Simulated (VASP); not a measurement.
# TiRh (P4/mmm) in VASP: single point with r2SCAN+D3(BJ)

Aim: the single point of TiRh with r2SCAN+D3(BJ).

Everything below comes from runs of VASP 6.6.1. Logs are shortened: lines on timing, memory, paths and dates and some standing lists are left out, and cuts for length are marked.

## Step 1: The cell of the first run

It takes space group P4/mmm (No. 123, tetragonal). Conventional cell: a = 2.988 Å, b = 2.988 Å, c = 3.350 Å, α = 90.00°, β = 90.00°, γ = 90.00°. Ti (site symmetry 4/mmm) has 8 Rh at 2.70 Å and 6 Ti at 2.99 to 3.35 Å within 3.6 Å. Within 3.6 Å of Rh (site symmetry 4/mmm) lie 8 Ti at 2.70 Å and 6 Rh at 2.99 to 3.35 Å.

## Step 2: Single point, r2SCAN+D3(BJ)

POSCAR

```
TiRh
1.0
    2.9880000000      0.0000000000      0.0000000000
    0.0000000000      2.9880000000      0.0000000000
    0.0000000000      0.0000000000      3.3500000000
Ti Rh
1 1
Direct
    0.5000000000      0.5000000000      0.5000000000
    0.0000000000      0.0000000000      0.0000000000
```

INCAR.step1

```
SYSTEM = TiRh
ALGO = Normal
EDIFF = 1E-4
ENCUT = 520
GGA = PE
ISMEAR = 1
LASPH = .TRUE.
LCHARG = .FALSE.
LREAL = .FALSE.
LWAVE = .TRUE.
NBANDS = 20
NELM = 100
PREC = Accurate
SIGMA = 0.1
```

INCAR.step2

```
SYSTEM = TiRh
ALGO = Normal
EDIFF = 1E-7
ENCUT = 520
ISIF = 2
ISMEAR = 1
ISTART = 1
IVDW = 12
LASPH = .TRUE.
LCHARG = .FALSE.
LMIXTAU = .TRUE.
LREAL = .FALSE.
LWAVE = .FALSE.
METAGGA = R2SCAN
NBANDS = 20
NELM = 100
PREC = Accurate
SIGMA = 0.1
VDW_A1 = 0.49484001
VDW_A2 = 5.73083694
VDW_S6 = 1.0
VDW_S8 = 0.78981345
```

KPOINTS

```
k-points
0
G
  10 10 9
  0 0 0
```

Potentials or basis: VASP PAW PBE potentials, release 64 (Ti_sv, Rh_pv).

Launch:

```
$ cat potpaw_PBE.64/Ti_sv/POTCAR potpaw_PBE.64/Rh_pv/POTCAR > POTCAR
$ cp INCAR.step1 INCAR
$ mpirun -np 1 vasp_std > vasp.out
$ cp INCAR.step2 INCAR
$ mpirun -np 1 vasp_std > vasp.out
```

OUTCAR:

```text
SYSTEM = TiRh
   EDIFF = 1E-7
   ENCUT = 520
   ISIF = 2
   ISMEAR = 1
   ISTART = 1
   IVDW = 12
   LASPH = .TRUE.
   LREAL = .FALSE.
   METAGGA = R2SCAN
   NELM = 100
   PREC = Accurate
 IVDW          = 12

 ion  position               nearest neighbor table
   1  0.500  0.500  0.500-   2 2.70   2 2.70   2 2.70   2 2.70   2 2.70   2 2.70   2 2.70   2 2.70

   2  0.000  0.000  0.000-   1 2.70   1 2.70   1 2.70   1 2.70   1 2.70   1 2.70   1 2.70   1 2.70

  LATTYP: Found a simple tetragonal cell.
 ALAT       =     2.9880000000
 C/A-ratio  =     1.1211512718

  Lattice vectors:

 A1 = (   2.9880000000,   0.0000000000,   0.0000000000)
 A2 = (   0.0000000000,   2.9880000000,   0.0000000000)
 A3 = (   0.0000000000,   0.0000000000,   3.3500000000)

Analysis of symmetry for initial positions (statically):
=====================================================================
 Subroutine PRICEL returns:
 Original cell was already a primitive cell.

 Routine SETGRP: Setting up the symmetry group for a
 simple tetragonal supercell.

 Subroutine GETGRP returns: Found 16 space group operations
 (whereof 16 operations were pure point group operations)
 out of a pool of 16 trial point group operations.

The static configuration has the point symmetry D_4h.

Analysis of symmetry for dynamics (positions and initial velocities):
=====================================================================
 Subroutine PRICEL returns:
 Original cell was already a primitive cell.

 Routine SETGRP: Setting up the symmetry group for a
 simple tetragonal supercell.

 Subroutine GETGRP returns: Found 16 space group operations
 (whereof 16 operations were pure point group operations)
 out of a pool of 16 trial point group operations.

The dynamic configuration has the point symmetry D_4h.

 Subroutine INISYM returns: Found 16 space group operations
 (whereof 16 operations are pure point group operations),
 and found     1 'primitive' translations

----------------------------------------------------------------------------------------

                                     Primitive cell

  volume of cell :      29.9093

  direct lattice vectors                    reciprocal lattice vectors
     2.988000000  0.000000000  0.000000000     0.334672021  0.000000000  0.000000000
     0.000000000  2.988000000  0.000000000     0.000000000  0.334672021  0.000000000
     0.000000000  0.000000000  3.350000000     0.000000000  0.000000000  0.298507463

  length of vectors
     2.988000000  2.988000000  3.350000000     0.334672021  0.334672021  0.298507463

  position of ions in fractional coordinates (direct lattice)
     0.500000000  0.500000000  0.500000000
     0.000000000  0.000000000  0.000000000

  ion indices of the primitive-cell ions
   primitive index   ion index
                 1           1
                 2           2

----------------------------------------------------------------------------------------

 KPOINTS: k-points

Automatic generation of k-mesh.
 Grid dimensions read from file:
 generate k-points for:   10   10    9

 Generating k-lattice:

  Cartesian coordinates                     Fractional coordinates (reciprocal lattice)
     0.033467202  0.000000000  0.000000000     0.100000000  0.000000000  0.000000000
     0.000000000  0.033467202  0.000000000     0.000000000  0.100000000  0.000000000
     0.000000000  0.000000000  0.033167496     0.000000000  0.000000000  0.111111111

  Length of vectors
     0.033467202  0.033467202  0.033167496

  Shift w.r.t. Gamma in fractional coordinates (k-lattice)
     0.000000000  0.000000000  0.000000000

 Subroutine IBZKPT returns following result:
 ===========================================

 Found    105 irreducible k-points:

 Following reciprocal coordinates:
            Coordinates               Weight
  0.000000  0.000000  0.000000      1.000000
  0.100000  0.000000  0.000000      4.000000
  0.200000  0.000000  0.000000      4.000000
  0.300000  0.000000  0.000000      4.000000
  0.400000  0.000000  0.000000      4.000000
  0.500000  0.000000  0.000000      2.000000
[... 16 lines left out ...]
  0.100000  0.000000  0.111111      8.000000
  0.200000  0.000000  0.111111      8.000000
 [... further k-points ...]
   k-points           NKPTS =    105   k-points in BZ     NKDIM =    105   number of bands    NBANDS=     20
   number of dos      NEDOS =    301   number of ions     NIONS =      2
   total plane-waves  NPLWV =  16128
   dimension x,y,z NGX =    24 NGY =   24 NGZ =   28
   dimension x,y,z NGXF=    48 NGYF=   48 NGZF=   56
   ions per type =               1   1
   NGX,Y,Z   is equivalent  to a cutoff of  13.35, 13.35, 13.90 a.u.
   NGXF,Y,Z  is equivalent  to a cutoff of  26.71, 26.71, 27.79 a.u.
 SYSTEM =  TiRh
   PREC   = accura    normal or accurate (medium, high low for compatibility)
   ISTART =      1    job   : 0-new  1-cont  2-samecut
   ICHARG =      0    charge: 1-file 2-atom 10-const
   ISPIN  =      1    spin polarized calculation?
   LNONCOLLINEAR =      F non collinear calculations
   LSORBIT =      F    spin-orbit coupling
   LASPH  =      T    aspherical Exc in radial PAW
   ENCUT  =  520.0 eV  38.22 Ry    6.18 a.u.   5.56  5.56  6.23*2*pi/ulx,y,z
   NELM   =    100;   NELMIN=  2; NELMDL=  0     # of ELM steps
   EDIFF  = 0.1E-06   stopping-criterion for ELM
   LREAL  =      F    real-space projection
   EDIFFG = 0.1E-05   stopping-criterion for IOM
   NSW    =      0    number of steps for IOM
   IBRION =     -1    ionic relax: 0-MD 1-quasi-New 2-CG
   NFREE  =      0    steps in history (QN), initial steepest desc. (CG)
   ISIF   =      2    stress and relaxation
   ISYM   =      2    0-nonsym 1-usesym 2-fastsym
   POTIM  = 0.5000    time-step for ionic-motion
   TEBEG  =    0.0;   TEEND  =   0.0 temperature during run
   PSTRESS=    0.0 pullay stress
   NELECT =      27.0000    total number of electrons
   NUPDOWN=      -1.0000    fix difference up-down
   EMIN   =  10.00;   EMAX   =-10.00  energy-range for DOS
   EFERMI =   0.00;   METHOD = LEGACY
   ISMEAR =     1;   SIGMA  =   0.10  broadening in eV -4-tet -1-fermi 0-gaus
   EFERMI_NEDOS =   21; number of points for ismear=-14 and -15
   IALGO  =     38    algorithm
   IMIX   =      4    mixing-type and parameters
     AMIX     =   0.40;   BMIX     =  1.00
     AMIX_MAG =   1.60;   BMIX_MAG =  1.00
  volume/ion in A,a.u.               =      14.95       100.92
  Fermi-wavevector in a.u.,A,eV,Ry     =   1.582198  2.989920 34.060139  2.503350
  Thomas-Fermi vector in A             =   2.682157
   LORBIT       =      0    0 simple, 1 ext, 2 COOP (PROOUT), +10 PAW based schemes
   METAGGA = R2SCAN    functional components
   LHFCALC =     F    Hartree Fock is set to
   AEXX    =    0.0000 exact exchange contribution
   IVDW    =    12    specifies the selected vdW correction
   LEPSILON=     F    determine dielectric tensor
   LRPA    =     F    only Hartree local field effects (RPA)
 non-spin polarized calculation
 Methfessel and Paxton  Order N= 1 SIGMA  =   0.10
  energy-cutoff  :      520.00
  volume of cell :       29.91
 maximum number of plane-waves:       824
 NGX is ok and might be reduce to    24
   NGX = 11   NGY = 11   NGZ = 13

 number of electron      26.9999994 magnetization

 Free energy of the ion-electron system (eV)
  ---------------------------------------------------
  ext. energy  EPLUGINS =         0.00000000
  ---------------------------------------------------
  free energy    TOTEN  =       -38.67578730 eV

  energy without entropy =      -38.67464485  energy(sigma->0) =      -38.67540648

 E-fermi :  10.7780     XC(G=0): -13.9534

 val. band max:       10.7742044767   @ k =   0.5000   0.2000   0.3333
 cond. band min:      10.7789480821   @ k =   0.5000   0.1000   0.3333
 fundamental gap:      0.0047436054
 Fermi energy:        10.7779678626

 k-point     1 :       0.0000    0.0000    0.0000
  band No.  band energies     occupation
      1     -49.1994      2.00000
      2     -37.5233      2.00000
      3     -37.5002      2.00000
      4     -37.5002      2.00000
      5     -24.3367      2.00000
      6     -24.2367      2.00000
[... 12 lines left out ...]
     19      17.4694      0.00000
     20      21.0563      0.00000

 k-point     2 :       0.1000    0.0000    0.0000
  band No.  band energies     occupation
      1     -49.1967      2.00000
      2     -37.5216      2.00000
      3     -37.5137      2.00000
      4     -37.4988      2.00000
      5     -24.3356      2.00000
      6     -24.2661      2.00000
[... 12 lines left out ...]
     19      18.2161      0.00000
     20      20.1414      0.00000

 k-point     3 :       0.2000    0.0000    0.0000
  band No.  band energies     occupation
      1     -49.1896      2.00000
      2     -37.5489      2.00000
      3     -37.5171      2.00000
      4     -37.4952      2.00000
      5     -24.3427      2.00000
      6     -24.3328      2.00000
[... 12 lines left out ...]
     19      18.2372      0.00000
     20      19.8700      0.00000

 k-point     4 :       0.3000    0.0000    0.0000
  band No.  band energies     occupation
      1     -49.1810      2.00000
      2     -37.5921      2.00000
      3     -37.5116      2.00000
      4     -37.4906      2.00000
      5     -24.4363      2.00000
      6     -24.3294      2.00000
[... 12 lines left out ...]
     19      16.3117      0.00000
     20      21.8860      0.00000

 k-point     5 :       0.4000    0.0000    0.0000
  band No.  band energies     occupation
      1     -49.1739      2.00000
      2     -37.6269      2.00000
      3     -37.5071      2.00000
      4     -37.4870      2.00000
      5     -24.5112      2.00000
      6     -24.3267      2.00000
[... 12 lines left out ...]
     19      14.9814      0.00000
     20      24.0222      0.00000
[... 353 lines left out ...]
      6     -24.4812      2.00000
[... 12 lines left out ...]
     19      13.6582      0.00000
     20      20.0722      0.00000

 k-point    22 :       0.0000    0.0000    0.1111
  band No.  band energies     occupation
      1     -49.1989      2.00000
      2     -37.5269      2.00000
      3     -37.4996      2.00000
      4     -37.4996      2.00000
      5     -24.3506      2.00000
      6     -24.2370      2.00000
[... 12 lines left out ...]
     19      16.6873      0.00000
     20      21.5847      0.00000

 k-point    23 :       0.1000    0.0000    0.1111
  band No.  band energies     occupation
      1     -49.1961      2.00000
      2     -37.5255      2.00000
      3     -37.5131      2.00000
      4     -37.4983      2.00000
      5     -24.3492      2.00000
      6     -24.2658      2.00000
[... 12 lines left out ...]
     19      17.3657      0.00000
     20      20.6479      0.00000

 k-point    24 :       0.2000    0.0000    0.1111
  band No.  band energies     occupation
      1     -49.1890      2.00000
      2     -37.5490      2.00000
      3     -37.5212      2.00000
      4     -37.4946      2.00000
      5     -24.3497      2.00000
      6     -24.3365      2.00000
[... 12 lines left out ...]
     19      18.1971      0.00000
     20      19.3386      0.00000

 [... further k-points ...]

------------------------ aborting loop because EDIFF is reached ----------------------------------------

 Edisp (eV)   -0.60703

 E8    (eV) :    -0.2236

  FORCE on cell =-STRESS in cart. coord.  units (eV):
  Direction    XX          YY          ZZ          XY          YZ          ZX
  --------------------------------------------------------------------------------------
  -------------------------------------------------------------------------------------
  Total      -1.17566    -1.17566    -0.83331     0.00000     0.00000     0.00000
  in kB     -62.97778   -62.97778   -44.63878     0.00000     0.00000     0.00000
  external pressure =      -56.86 kB  Pullay stress =        0.00 kB

 VOLUME and BASIS-vectors are now :
 -----------------------------------------------------------------------------
  energy-cutoff  :      520.00
  volume of cell :       29.91
      direct lattice vectors                 reciprocal lattice vectors
     2.988000000  0.000000000  0.000000000     0.334672021  0.000000000  0.000000000
     0.000000000  2.988000000  0.000000000     0.000000000  0.334672021  0.000000000
     0.000000000  0.000000000  3.350000000     0.000000000  0.000000000  0.298507463

 POSITION                                       TOTAL-FORCE (eV/Angst)
 -----------------------------------------------------------------------------------
      1.49400      1.49400      1.67500         0.000000      0.000000      0.000000
      0.00000      0.00000      0.00000         0.000000      0.000000      0.000000
 -----------------------------------------------------------------------------------
    total drift:                                0.000000      0.000000     -0.000000

  FREE ENERGIE OF THE ION-ELECTRON SYSTEM (eV)
  ---------------------------------------------------
  free  energy   TOTEN  =       -39.2828132848 eV

  energy  without entropy=      -39.2816708275  energy(sigma->0) =      -39.28243247
```

It took 5.2 min on 1 thread of Intel Xeon 8259CL, shared host; peak memory 0.21 GiB.

Results:

- Free energy: -39.2828 eV
- Pressure: -5.7 GPa
- Band gap on the k mesh: zero (an odd number of electrons rules out a gap without spin polarisation)
- Dispersion energy per atom: -0.304 eV

Stress tensor (GPa, compression positive):
```
-6.30  0.00  0.00
 0.00 -6.30  0.00
 0.00  0.00 -4.46
```

Caveat: the cell stands under tension; the PAW data sets were made with another functional, which shifts forces and pressure a little.
